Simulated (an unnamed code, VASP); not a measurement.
# Cross-check of Mg2Si between VASP and the unnamed code, part 2 of 2

One calculation is typed for both programs; each brings its own data sets. How far apart do they land? The cell is taken from a series of runs on this material, whose earlier steps may have relaxed, scaled, displaced or heated it; both programs get it as it stands.

VASP 6.6.1 and the unnamed code.

So far. Step 2 (VASP: single point, HSE06): The k-mesh is coarse for exact exchange; levels may shift by about 0.1 eV on a finer one.

## (3) the unnamed code: single point, HSE06

Level of this step: the unnamed code beside VASP: Kohn-Sham DFT, plane waves, HSE06 (unnamed code).

The unnamed code runs on its PAW soft_1 files.

The same cell, functional and mesh now go to the unnamed code, which takes its cutoff from its data sets.

Input file input.yaml:

```yaml
crystal:
  lattice:
    - [0.0, 3.1817634782, 3.1817634782]
    - [3.1817634782, 0.0, 3.1817634782]
    - [3.1817634782, 3.1817634782, 0.0]
  atoms:
    - { symbol: Mg, position: [0.25, 0.25, 0.25] }
    - { symbol: Mg, position: [0.75, 0.75, 0.75] }
    - { symbol: Si, position: [0.0, 0.0, 0.0] }
kpoints:
  mp_grid: { grid: [4, 4, 4] }
  band_path:
    path:
      - [0.0, 0.0, 0.0]
      - [0.5, 0.0, 0.5]
      - [0.625, 0.25, 0.625]
      - [0.375, 0.375, 0.75]
      - [0.5, 0.5, 0.5]
      - [0.5, 0.25, 0.75]
    npoints: 1
hamiltonian:
  xc: hse06
  pseudopotentials: { kind: paw, paw: { folder: soft_1 } }
scf:
  occupations: { method: fixed }
  n_extra_bands: 5
output:
  eigenvalues: true
  write_density: true
  write_potential: true
  elf: true
  volumetric_format: npy
```

The run is started by

```console
$ dft run input.yaml --threads 3 --pin off --max-ram 92160MiB --backend cuda --events-out ev --progress --plain --runs-dir out --devices 1 --max-vram 13GiB
```

Numbers of over 12 decimals in the logs are rounded to 6 here.

Log:

```text
scf.n_extra_bands = 5 over 12 filled bands (N_el = 24.0): the run solves 17 bands
GPUs: using 1 of 1 available (devices: 1).
Engine: dft, x86_64-unknown-linux-gnu
Pseudopotentials: kind: paw
Pseudopotential: Mg, paw, valence charge 10, recommended cutoff 420 eV (normal), soft_1/Mg.paw
Pseudopotential: Si, paw, valence charge 4, recommended cutoff 420 eV (normal), soft_1/Si.paw
Functional definition: HSE06
  parameter a = 0.25
  parameter omega = 0.11/bohr
  exchange = pbe_x - a*pbe_x_sr(omega) + a*exact_x_sr(omega)
  correlation = pbe_c
davidson cushion auto → on  (no smearing: the cushion is to keep the highest requested band from converging to the state above it; pin scf.eigensolver.cushion to override)
device memory: the entry about to start is reckoned to put 1.0 GiB on a device that reports 43.9 GiB free (of which the cap on the GPU budget leaves the run 13.0 GiB)
GPU FFT provider: cuFFT
GPU libraries: cuBLAS 13.8.2, cuFFT 12.4.0, cuSOLVER 12.3.4
Crystal: 3 atoms, lattice volume = 64.422 Å³
Basis set: ecut = 420 eV, 1243 PW (Γ)
Bands: 17, of which v1, the nominal top of the filled ones, is band 12 counted from 1 (11 counted from 0)
Symmetry: 48 space group operations
Space group: Fm-3m (ITA 225), of the structure as read, at distance tolerance 4.0e-5 Å
k-points: 8 of 64
Non-local potential: Mg, projectors of the file, l = 0: 3, l = 1: 2, l = 2: 1
Non-local potential: Si, projectors of the file, l = 0: 2, l = 1: 2, l = 2: 1
PAW form: soft (Blöchl's): semilocal exchange-correlation on the pseudo side does not see the compensation charge
PAW frozen core: Mg, regenerated for the run's functional, and the local potential with it (the file was generated under x = pbe(κ = 0.804, μ = 0.219515), c = pbe(β = 0.066725))
PAW frozen core: Si, regenerated for the run's functional, and the local potential with it (the file was generated under x = pbe(κ = 0.804, μ = 0.219515), c = pbe(β = 0.066725))
PAW one-centre angular grid: Mg, 110 points (default); XC on 96 Gauss nodes
PAW one-centre angular grid: Si, 110 points (default); XC on 64 Gauss nodes
Initial density: superposition of atomic densities (chi_scale 0.1, normalization cell, long waves kept (reshape's long-wave potential 0.00 eV rms))
Initial wavefunctions: pseudopotential atomic-orbital guess
GPU buffer pool allocated for 32768 grid points (all kernels)
GPU transforms: local potential and band sums: pruned to the plane-wave sphere, on 30×32×32
Functional: x = pbe(κ = 0.804, μ = 0.219515), c = pbe(β = 0.066725), warm-up for x = pbe(κ = 0.804, μ = 0.219515) + 0.25 (exact − pbe) at short range (hse, ω = 0.207870 Å⁻¹), c = pbe(β = 0.066725); HSE06 as pw.x's `hse` composes it (authors' and Libxc's form: `xc: wpbeh`)
SCF iter   1: F=—  HF=-4484.027657 eV  |F-HF|=—  |Δ(HF+E_count)|=         —  Δρ=3.01e-2  dr2=1.26e0  ethr=1.00e-1  ⟨swp⟩=6.8  Hψ=474  notcnv=0
preconditioner: auto → none  [insulator: Δε(μ)=0.768 eV  Ē_g=7.860 eV  n_scr=14 (ndim 8)  ℏωp=13.1 eV  f_vac=0.000]
iter 2 solved again at ethr=2.95e-4 eV; its pass at ethr=5.26e-3 eV (dr2=7.09e-2 eV) is discarded
SCF iter   2: F=—  HF=-4483.721514 eV  |F-HF|=—  |Δ(HF+E_count)|=   3.06e-1  Δρ=1.13e-2  dr2=7.07e-2  ethr=2.95e-4  ⟨swp⟩=4.5  Hψ=716  notcnv=0  defer=2
SCF iter   3: F=—  HF=-4483.726316 eV  |F-HF|=—  |Δ(HF+E_count)|=   4.80e-3  Δρ=5.03e-3  dr2=1.50e-2  ethr=2.95e-4  ⟨swp⟩=2.2  Hψ=306  notcnv=0
SCF iter   4: F=—  HF=-4483.729385 eV  |F-HF|=—  |Δ(HF+E_count)|=   3.07e-3  Δρ=2.20e-4  dr2=5.09e-5  ethr=6.24e-5  ⟨swp⟩=2.9  Hψ=316  notcnv=0
SCF iter   5: F=-4483.729415 eV  HF=-4483.729413 eV  |F-HF|=1.60e-6  |Δ(HF+E_count)|=   2.80e-5  Δρ=8.39e-5  dr2=1.88e-6  ethr=2.12e-7  ⟨swp⟩=4.8  Hψ=483  notcnv=0
SCF 1 stopped early in 5 iterations: F = -4483.729415 eV  dr2 = 1.88e-6
  greatest PAW one-centre occupation: 1.000 electrons in one spin orbital (limit 2), on the Mg atom at site 1 (counted from 0), in its partial waves of l = 0
device memory: the entry about to start is reckoned to put 1.7 GiB on a device that reports 43.8 GiB free (of which the cap on the GPU budget leaves the run 13.0 GiB)
GPU FFT provider: cuFFT
GPU libraries: cuBLAS 13.8.2, cuFFT 12.4.0, cuSOLVER 12.3.4
Initial density: handed on by an earlier stage of this run
Initial wavefunctions: those handed on with the density
GPU buffer pool allocated for 32768 grid points (all kernels)
GPU transforms: local potential and band sums: pruned to the plane-wave sphere, on 30×32×32
Functional: x = pbe(κ = 0.804, μ = 0.219515) + 0.25 (exact − pbe) at short range (hse, ω = 0.207870 Å⁻¹), c = pbe(β = 0.066725); HSE06 as pw.x's `hse` composes it (authors' and Libxc's form: `xc: wpbeh`)
Exchange kernel: α = 0.2500, screened, ω = 0.2079 Å⁻¹, Wigner–Seitz truncation, v(0) = 1038.9811 eV·Å³, q-mesh 4×4×4, nearest image of the exchange supercell L = 18.00 Å, pair-density grid 18×18×18, without the augmentation charges, whose exchange is taken in its separable form by FFT convolution over the k-point mesh (sized by the pseudopotential files, 25×25×25 at the most), smooth part of the exact exchange by density-matrix convolution in up to 1.11 GiB of GPU memory as planned if the GPU has room (build and FFT work areas not counted)
Frozen-core exchange: fock
SCF iter   1: F=—  HF=-4484.865827 eV  |F-HF|=—  |Δ(HF+E_count)|=         —  Δρ=3.82e-3  dr2=4.50e-3  ethr=7.83e-8  ⟨swp⟩=8.0  Hψ=775  notcnv=0
preconditioner: auto → none  [insulator: Δε(μ)=0.562 eV  Ē_g=8.703 eV  n_scr=14 (ndim 8)  ℏωp=13.1 eV  f_vac=0.009]
SCF iter   2: F=—  HF=-4484.861945 eV  |F-HF|=—  |Δ(HF+E_count)|=   3.88e-3  Δρ=8.16e-4  dr2=9.69e-4  ethr=7.83e-8  ⟨swp⟩=4.0  Hψ=572  notcnv=0
SCF iter   3: F=—  HF=-4484.861747 eV  |F-HF|=—  |Δ(HF+E_count)|=   1.98e-4  Δρ=1.77e-4  dr2=3.41e-4  ethr=7.83e-8  ⟨swp⟩=4.1  Hψ=511  notcnv=0
SCF iter   4: F=—  HF=-4484.865087 eV  |F-HF|=—  |Δ(HF+E_count)|=   3.34e-3  Δρ=3.34e-4  dr2=5.77e-5  ethr=4.95e-8  ⟨swp⟩=4.4  Hψ=578  notcnv=0
SCF iter   5: F=—  HF=-4484.865054 eV  |F-HF|=—  |Δ(HF+E_count)|=   3.32e-5  Δρ=8.92e-6  dr2=3.90e-6  ethr=4.95e-8  ⟨swp⟩=3.1  Hψ=437  notcnv=0
SCF iter   6: F=-4484.865087 eV  HF=-4484.865088 eV  |F-HF|=8.87e-7  |Δ(HF+E_count)|=   3.39e-5  Δρ=3.66e-5  dr2=1.28e-6  ethr=6.95e-11  ⟨swp⟩=5.5  Hψ=629  notcnv=0
SCF 2 stopped early in 6 iterations: F = -4484.865087 eV  dr2 = 1.28e-6
hybrid outer 1: dexx = +3.310e-3 eV, tail = 4.58e-5 eV
GPU FFT provider: cuFFT
GPU libraries: cuBLAS 13.8.2, cuFFT 12.4.0, cuSOLVER 12.3.4
GPU buffer pool allocated for 32768 grid points (all kernels)
GPU transforms: local potential and band sums: pruned to the plane-wave sphere, on 30×32×32
Exchange kernel: α = 0.2500, screened, ω = 0.2079 Å⁻¹, Wigner–Seitz truncation, v(0) = 1038.9811 eV·Å³, q-mesh 4×4×4, nearest image of the exchange supercell L = 18.00 Å, pair-density grid 18×18×18, without the augmentation charges, whose exchange is taken in its separable form by FFT convolution over the k-point mesh (sized by the pseudopotential files, 25×25×25 at the most), smooth part of the exact exchange by density-matrix convolution in up to 1.11 GiB of GPU memory as planned if the GPU has room (build and FFT work areas not counted)
Frozen-core exchange: fock
SCF iter   1: F=—  HF=-4484.864925 eV  |F-HF|=—  |Δ(HF+E_count)|=         —  Δρ=2.97e-5  dr2=5.50e-7  ethr=9.53e-7  ⟨swp⟩=2.0  Hψ=304  notcnv=0
preconditioner: auto → none  [insulator: Δε(μ)=0.580 eV  Ē_g=8.708 eV  n_scr=14 (ndim 8)  ℏωp=13.1 eV  f_vac=0.009]
iter 2 solved again at ethr=8.26e-11 eV; its pass at ethr=2.14e-9 eV (dr2=1.98e-8 eV) is discarded
SCF iter   2: F=-4484.864924 eV  HF=-4484.864924 eV  |F-HF|=6.75e-9  |Δ(HF+E_count)|=   1.25e-7  Δρ=8.81e-6  dr2=4.69e-8  ethr=8.26e-11  ⟨swp⟩=2.1  Hψ=772  notcnv=0
SCF 3 converged in 2 iterations: F = -4484.864924 eV  dr2 = 4.69e-8
hybrid outer 2: dexx = +1.376e-7 eV, tail = 1.35e-7 eV, Δε = 1.39e-3 eV (about 1.70e-4 eV left of the loop's levels)
device memory: the entry about to start is reckoned to put 0.4 GiB on a device that reports 43.9 GiB free (of which the cap on the GPU budget leaves the run 13.0 GiB)
NSCF: frozen V_eff on 6 k-points
hybrid SCF converged: 2 outer / 8 inner (+5 warm-up), last move |dexx| = 1.38e-7 eV, tail = 1.35e-7 eV
Stability not checked: this state was not tested for a lower state beside it, because the functional holds exact exchange (a hybrid, or Hartree-Fock), whose exchange loop this test does not read (fock_operator; see scf.lower_state_search)
Free energy (F): -4484.864925 eV
Frozen-core exchange: fock
Harris-Foulkes:  -4484.864925 eV  (|F-HF|=6.75e-9)
Internal energy: -4484.864925 eV  (E = F + TS)
E sigma→0 (E₀):  -4484.864925 eV
Fermi energy:    5.573319 eV
--- Per-component energies (eV) ---
  E_band       = -777.871980
  E_kinetic    = 179.763926
  E_local      = -3588.368372  (includes V_loc(G=0)·N_el)
  E_nonlocal   = 410.859656
  E_hartree    = 1248.311409
  E_xc         = -89.317252
  E_vxc        = -94.132971  (∫ρ·V_xc dr)
  E_exx        = -107.719807  (= α·E_x^exact, valence–valence)
  E_paw        = -1026.024362  (= ΣΔE_a)
  E_vpaw       = 32.821745  (= ΣTr[D̂ρ^β])
  E_aug_tail   = -0.000277  (compensation charges beyond the density's cutoff)
  E_ewald      = -1512.240968
  E_core_change = -0.128878  (= ΣΔE_core)
  E_smearing   = -0.000000  (= −TS)
  E_closure    = -0.000000  (closes the sum)
  Σ components = -4484.864925   (vs F -4484.864925, Δ=0.00e0)
--- Band table (eV; the first three rows and the last of 8) ---
  k-point 0: bands = [... 8 lower, -4.6164, 5.5733, 5.5733, 5.5733, 8.0645, 8.6981, 8.6981, 8.6981, ... 1 higher]
  k-point 1: bands = [... 8 lower, -4.0099, 2.5323, 5.1039, 5.1039, 7.8017, 9.1770, 9.1770, 11.1281, ... 1 higher]
  k-point 2: bands = [... 8 lower, -3.0106, 0.3041, 4.7963, 4.7963, 7.3898, 8.6723, 8.6723, 11.2400, ... 1 higher]
  k-point 7: bands = [... 8 lower, -2.3294, 1.6219, 1.6219, 2.6838, 8.7505, 9.8074, 9.8074, 10.1419, ... 1 higher]
```

Wall time 25 s (1 × NVIDIA H100 80GB HBM3 (shared by up to 6 runs) with 3 threads of AMD EPYC 7R13 (Zen 3), shared host); peak memory 1.1 GiB.

The column dr2 measures how far the density is from self-consistency, as an energy; F and HF (Harris–Foulkes) agree once it is small.

## (4) Differences

Known differences besides the potentials themselves: exact exchange at q = 0 is treated differently, which shows on coarse meshes; VASP keeps PBE cores, the unnamed code makes them for the functional; fixed occupations in the unnamed code, narrow Gaussian smearing in VASP; the data sets hold 24 valence electrons in the unnamed code (on its PAW soft_1 files) and 8 in VASP; the cutoff is 420 eV in the unnamed code and 400 eV in VASP; VASP takes a coarser grid for exact exchange (PRECFOCK = Fast). Total energies have different zeros and are not compared.

Compared:

```csv
quantity,unnamed code,VASP,difference
gap on the k mesh (eV),0.579,0.580,-0.001
```

A gap on the mesh is an upper bound, since the band edges may lie between its points.

## (5) What came out

```yaml
difference_in_gap_on_the_k_mesh_single_point_hse06: -6.7e-4 eV
```

In words: The difference in gap on the k mesh is -6.7e-4 eV (single point, HSE06), within the 0.08 eV picked in this series as the mark of a large difference. The data sets hold unlike numbers of valence electrons (24 in the unnamed code and 8 in VASP), so part of the differences may come from the potentials. Such differences can come from data sets, numerical settings and the points named under the comparisons, not from the functional's error against experiment.

[Lines on the potential files, build, host, timing and source positions are cut from VASP's logs without a mark.]

[Logs are printed without paths, hosts, clocks, repeated set-up lines and the standing remarks that a program may print on its own settings, such as how far it seeks lower states.]

[Hosts, paths, dates, database ids (printed as entryN), source tags and the programs' standing remarks are cut or masked in the printed files.]

[VASP runs that did not converge can be left out without a line of their own.]
